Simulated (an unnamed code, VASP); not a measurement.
# Te2Mo in two plane-wave programs, part 2 of 2

Aim: how closely do two programs agree when they are given the same cell, functional and k mesh? Of the first pair: The structure shown is the start of the unnamed-code relaxation below; VASP solves that cell, so the two are compared at the walk's first step.

VASP 6.6.1 and the unnamed code.

So far: The starting structure; the unnamed code: relaxation, revPBE; VASP: single point, revPBE, start cell, pair 1.

## Step 3: VASP: single point, revPBE, start cell, pair 1 (continued)

Level of this step: revPBE, no spin polarisation; plane waves and PAW (Te, Mo_sv) (VASP).

Numbers of over 12 decimals in the logs are rounded to 6 here.

From OUTCAR (step 3):

```text
ion  position               nearest neighbor table
   1  1.000  0.000  0.375-   3 2.68   3 2.68   3 2.68   2 3.53
   2  1.000  0.000  0.260-   3 2.68   3 2.68   3 2.68   1 3.53
   3  0.667  0.333  0.317-   2 2.68   1 2.68   2 2.68   1 2.68   2 2.68   1 2.68

  LATTYP: Found a hexagonal cell.
 ALAT       =     3.5020650000
 C/A-ratio  =     8.8105823279

 Subroutine GETGRP returns: Found 12 space group operations
 (whereof  6 operations were pure point group operations)

The static configuration has the point symmetry C_3v.
 The point group associated with its full space group is D_3h.

 Found      8 irreducible k-points:

   k-points           NKPTS =      8   k-points in BZ     NKDIM =      8   number of bands    NBANDS=     19

   dimension x,y,z NGX =    24 NGY =   24 NGZ =  210
   dimension x,y,z NGXF=    48 NGYF=   48 NGZF=  420

   ENCUT  =  400.0 eV  29.40 Ry    5.42 a.u.   5.71  5.71 50.32*2*pi/ulx,y,z

   NELECT =      26.0000    total number of electrons

 k-points in reciprocal lattice and weights: Automatic mesh
   0.00000000  0.00000000  0.00000000       0.020
   0.14285714  0.00000000  0.00000000       0.122
   0.28571429  0.00000000  0.00000000       0.122
   0.42857143 -0.00000000  0.00000000       0.122
   0.14285714  0.14285714  0.00000000       0.122
   0.28571429  0.14285714  0.00000000       0.245
   0.42857143  0.14285714  0.00000000       0.122
   0.28571429  0.28571429  0.00000000       0.122

 dipolmoment           0.000000      0.000000      0.000004 electrons x Angstroem

 average (electrostatic) potential at core
       1 -96.0954       2 -96.0954       3 -83.2883

 E-fermi :  -1.3145

 k-point     1 :       0.0000    0.0000    0.0000
  band No.  band energies     occupation
    ...
      9      -3.6792      2.00000
     10      -3.5657      2.00000
     11      -2.8292      2.00000
     12      -2.8292      2.00000
     13      -2.3359      2.00000
     14       1.3917      0.00000
     15       1.3917      0.00000
     16       1.7439      0.00000
     17       1.7439      0.00000
     18       2.3047      0.00000
    ...

 k-point     2 :       0.1429    0.0000    0.0000
  band No.  band energies     occupation
    ...
      9      -4.1315      2.00000
     10      -3.4375      2.00000
     11      -3.1821      2.00000
     12      -2.6264      2.00000
     13      -2.3967      2.00000
     14       0.5012      0.00000
     15       0.5754      0.00000
     16       1.1582      0.00000
     17       1.6249      0.00000
     18       2.6768      0.00000
    ...

 k-point     3 :       0.2857    0.0000    0.0000
  band No.  band energies     occupation
    ...
      9      -5.2294      2.00000
     10      -3.8216      2.00000
     11      -3.1115      2.00000
     12      -2.8336      2.00000
     13      -2.8146      2.00000
     14      -0.3054      0.00000
     15       0.2181      0.00000
     16       0.6880      0.00000
     17       1.9365      0.00000
     18       3.4922      0.00000
    ...

  Total        2.8926876      2.8926871      3.6791331      0.0000005      0.0000000      0.0000000
  in kB       14.1417873     14.1417850     17.9865666      0.0000023      0.0000000      0.0000000
  external PRESSURE =      15.4233796 kB  Pullay stress =       0.0000000 kB

  energy-cutoff  :      400.00
  volume of cell :      327.72
      direct lattice vectors                 reciprocal lattice vectors
     3.502065000  0.000000000  0.000000000     0.285545814  0.164859919  0.000000000
    -1.751032000  3.032877000  0.000000000     0.000000000  0.329719933  0.000000000
     0.000000000  0.000000000 30.855232000     0.000000000  0.000000000  0.032409414

 POSITION                                       TOTAL-FORCE (eV/Angst)
 -----------------------------------------------------------------------------------
      3.50206      0.00000     11.55709         0.000000      0.000000      1.076050
      3.50206      0.00000      8.02948         0.000000      0.000000     -1.076050
      1.75103      1.01096      9.79329        -0.000000      0.000000     -0.000000
 -----------------------------------------------------------------------------------
    total drift:                                0.001630     -0.000002      0.000007

  FREE ENERGIE OF THE ION-ELECTRON SYSTEM (eV)
  ---------------------------------------------------
  free  energy   TOTEN  =       -16.9007206886 eV

  energy  without entropy=      -16.9007205153  energy(sigma->0) =      -16.90072060

 vacuum level on the upper side and lower side of the slab         2.939         2.939

 total charge
# of ion       s       p       d       tot
------------------------------------------
    1        1.382   2.006   0.067   3.455
    2        1.382   2.006   0.067   3.455
    3        2.262   6.162   4.040  12.464
--------------------------------------------------
tot          5.026  10.173   4.174  19.373

[... 3 further parts left out ...]
```

This run has no spin polarisation, so a moment on Mo, if there is one, isn't seen.

## Step 4: Differences

Known differences besides the potentials themselves: the unnamed code cuts the interaction across the vacuum, VASP repeats the sheet with a dipole correction (LDIPOL); the data sets hold 46 valence electrons in the unnamed code (on its default PAW (the set named soft_2) files) and 26 in VASP; the cutoff is 420 eV in the unnamed code and 400 eV in VASP; the unnamed code makes its cores anew for this functional, VASP keeps those of its PBE data sets. Total energies have different zeros and are not compared.

Forces (eV/Å; atoms numbered as in POSCAR):

```
atom       unnamed x, y, z          VASP x, y, z
 Te1   0.000, 0.000, 1.065   0.000, 0.000, 1.076
 Te2  0.000, 0.000, -1.065  0.000, 0.000, -1.076
 Mo3   0.000, 0.000, 0.000   0.000, 0.000, 0.000
```

The forces differ by 5.4 meV/Å r.m.s., which is 1.1 % of the r.m.s. force of 0.507 eV/Å (both taken over all components). Where the cell holds vacuum, a pressure given here is an average over it and none of the material.

## Step 5: unnamed code: relaxation, revPBE

This run makes the geometry at which the two programs are then compared.

The structure compared here is the end of the unnamed-code relaxation.

This is the run of step 2 again, met here at its other cell.

## Step 6: VASP: single point, revPBE, relaxed cell, pair 2

The same cell, functional, mesh and smearing now go to VASP, with its own data sets.

File INCAR:

```
SYSTEM = Te2Mo
PREC = Accurate
ENCUT = 400
EDIFF = 1E-06
NELM = 120
ISMEAR = -1
SIGMA = 0.05
LREAL = .FALSE.
ALGO = Normal
GGA = RE
NBANDS = 19
LASPH = .TRUE.
LORBIT = 11
LWAVE = .FALSE.
LCHARG = .FALSE.
ISIF = 2
LDIPOL = .TRUE.
IDIPOL = 3
DIPOL = 0.5 0.5 0.317
LVHAR = .TRUE.
GGA_COMPAT = .FALSE.
EFERMI = MIDGAP
NELMDL = -8
```

File POSCAR:

```
Te2Mo
1.0
    3.5810849409     -0.0000000030      0.0000000000
   -1.7905424679      3.1013105334      0.0000000000
    0.0000000000      0.0000000000     30.8552318780
Te Mo
2 1
Direct
    0.0000000000      1.0000000000      0.3759860297
    0.0000000000      1.0000000000      0.2588033525
    0.6666666667      0.3333333333      0.3173946911
```

File KPOINTS:

```
Automatic mesh
0
Gamma
7 7 1
0 0 0
```

Potentials, in the order of the species: Te and Mo_sv (PBE family, release 64).

Started as:

```console
$ mpirun -np 1 vasp_std
```

What it wrote:

```text
[banner, memory and clock lines left out]
running    1 mpi-ranks, on    1 nodes
[...]
[... a notice as in an earlier step ...]

 LDA part: xc-table for (Slater+PW92), standard interpolation
 POSCAR, INCAR and KPOINTS ok, starting setup
[...]
entering main loop
       N       E                     dE             d eps       ncg     rms          rms(c)
DAV:   1     0.120283868184E+03    0.12028E+03   -0.10994E+04   432   0.807E+02
DAV:   2    -0.754953370030E+01   -0.12783E+03   -0.12607E+03   436   0.176E+02
DAV:   3    -0.174613727106E+02   -0.99118E+01   -0.98343E+01   437   0.441E+01
DAV:   4    -0.176617882567E+02   -0.20042E+00   -0.19960E+00   439   0.654E+00
[...]
DAV:  23    -0.170111715135E+02   -0.81977E-05   -0.17711E-07   268   0.103E-03    0.208E-04
DAV:  24    -0.170111753215E+02   -0.38080E-05   -0.71390E-08   248   0.655E-04    0.206E-04
DAV:  25    -0.170111762875E+02   -0.96590E-06   -0.13345E-08   227   0.382E-04
   1 F= -.17011176E+02 E0= -.17011176E+02  d E =-.621327E-06
```

From OUTCAR (step 6):

```text
  Total       -0.1205870     -0.1205870     -0.0816405      0.0000000      0.0000000      0.0000000
  in kB       -0.5637964     -0.5637964     -0.3817049      0.0000000      0.0000000      0.0000000
  external PRESSURE =      -0.5030992 kB  Pullay stress =       0.0000000 kB

 POSITION                                       TOTAL-FORCE (eV/Angst)
 -----------------------------------------------------------------------------------
      0.00000      0.00000     11.60114         0.000000     -0.000000      0.008780
      0.00000      0.00000      7.98544         0.000000     -0.000000     -0.008780
      1.79054      1.03377      9.79329        -0.000000      0.000000      0.000000
 -----------------------------------------------------------------------------------
    total drift:                               -0.000000     -0.000000      0.000004

  FREE ENERGIE OF THE ION-ELECTRON SYSTEM (eV)
  ---------------------------------------------------
  free  energy   TOTEN  =       -17.0111762875 eV

  energy  without entropy=      -17.0111756661  energy(sigma->0) =      -17.01117598

[... 1 part as in an earlier step ...]

[... 2 further parts left out ...]
[key lines of the parts left out:]
E-fermi :  -1.4500
```

## Step 7: Differences

What differs besides the data sets and the points named for the pairs above, as far as they apply: the data sets hold 46 valence electrons in the unnamed code (on its default PAW (the set named soft_2) files) and 26 in VASP. Total energies have different zeros and are not compared.

The two programs side by side:

```
              quantity  unnamed  VASP  difference
gap on the k mesh (eV)   1.346  1.347      -0.001
```

The largest component of a force difference here is 9 meV/Å. A gap on the mesh is an upper bound, since the band edges may lie between its points. Where the cell holds vacuum, a pressure given here is an average over it and none of the material.

## Step 8: What came out

| Item | Value |
| --- | --- |
| r.m.s. force difference (single point, revPBE, start cell, pair 1) | 1.1 % of the r.m.s. force |
| difference in gap on the k mesh (single point, revPBE, relaxed cell, pair 2) | -0.0014 eV |

In words: The r.m.s. force difference is 1.1 % of the r.m.s. force (single point, revPBE, start cell, pair 1), within the 3 % picked in this series as the mark of a large difference. The data sets hold unlike numbers of valence electrons (46 in the unnamed code and 26 in VASP), so part of the differences may come from the potentials. Such differences can come from data sets, numerical settings and the points named under the comparisons, not from the functional's error against experiment.

[Lines on the potential files, build, host, timing and source positions are cut from VASP's logs without a mark.]

[Logs are printed without paths, hosts, clocks, repeated set-up lines and the standing remarks that a program may print on its own settings, such as how far it seeks lower states.]

[Hosts, paths, dates, database ids (printed as entryN), source tags and the programs' standing remarks are cut or masked in the printed files.]

[VASP runs that did not converge can be left out without a line of their own.]
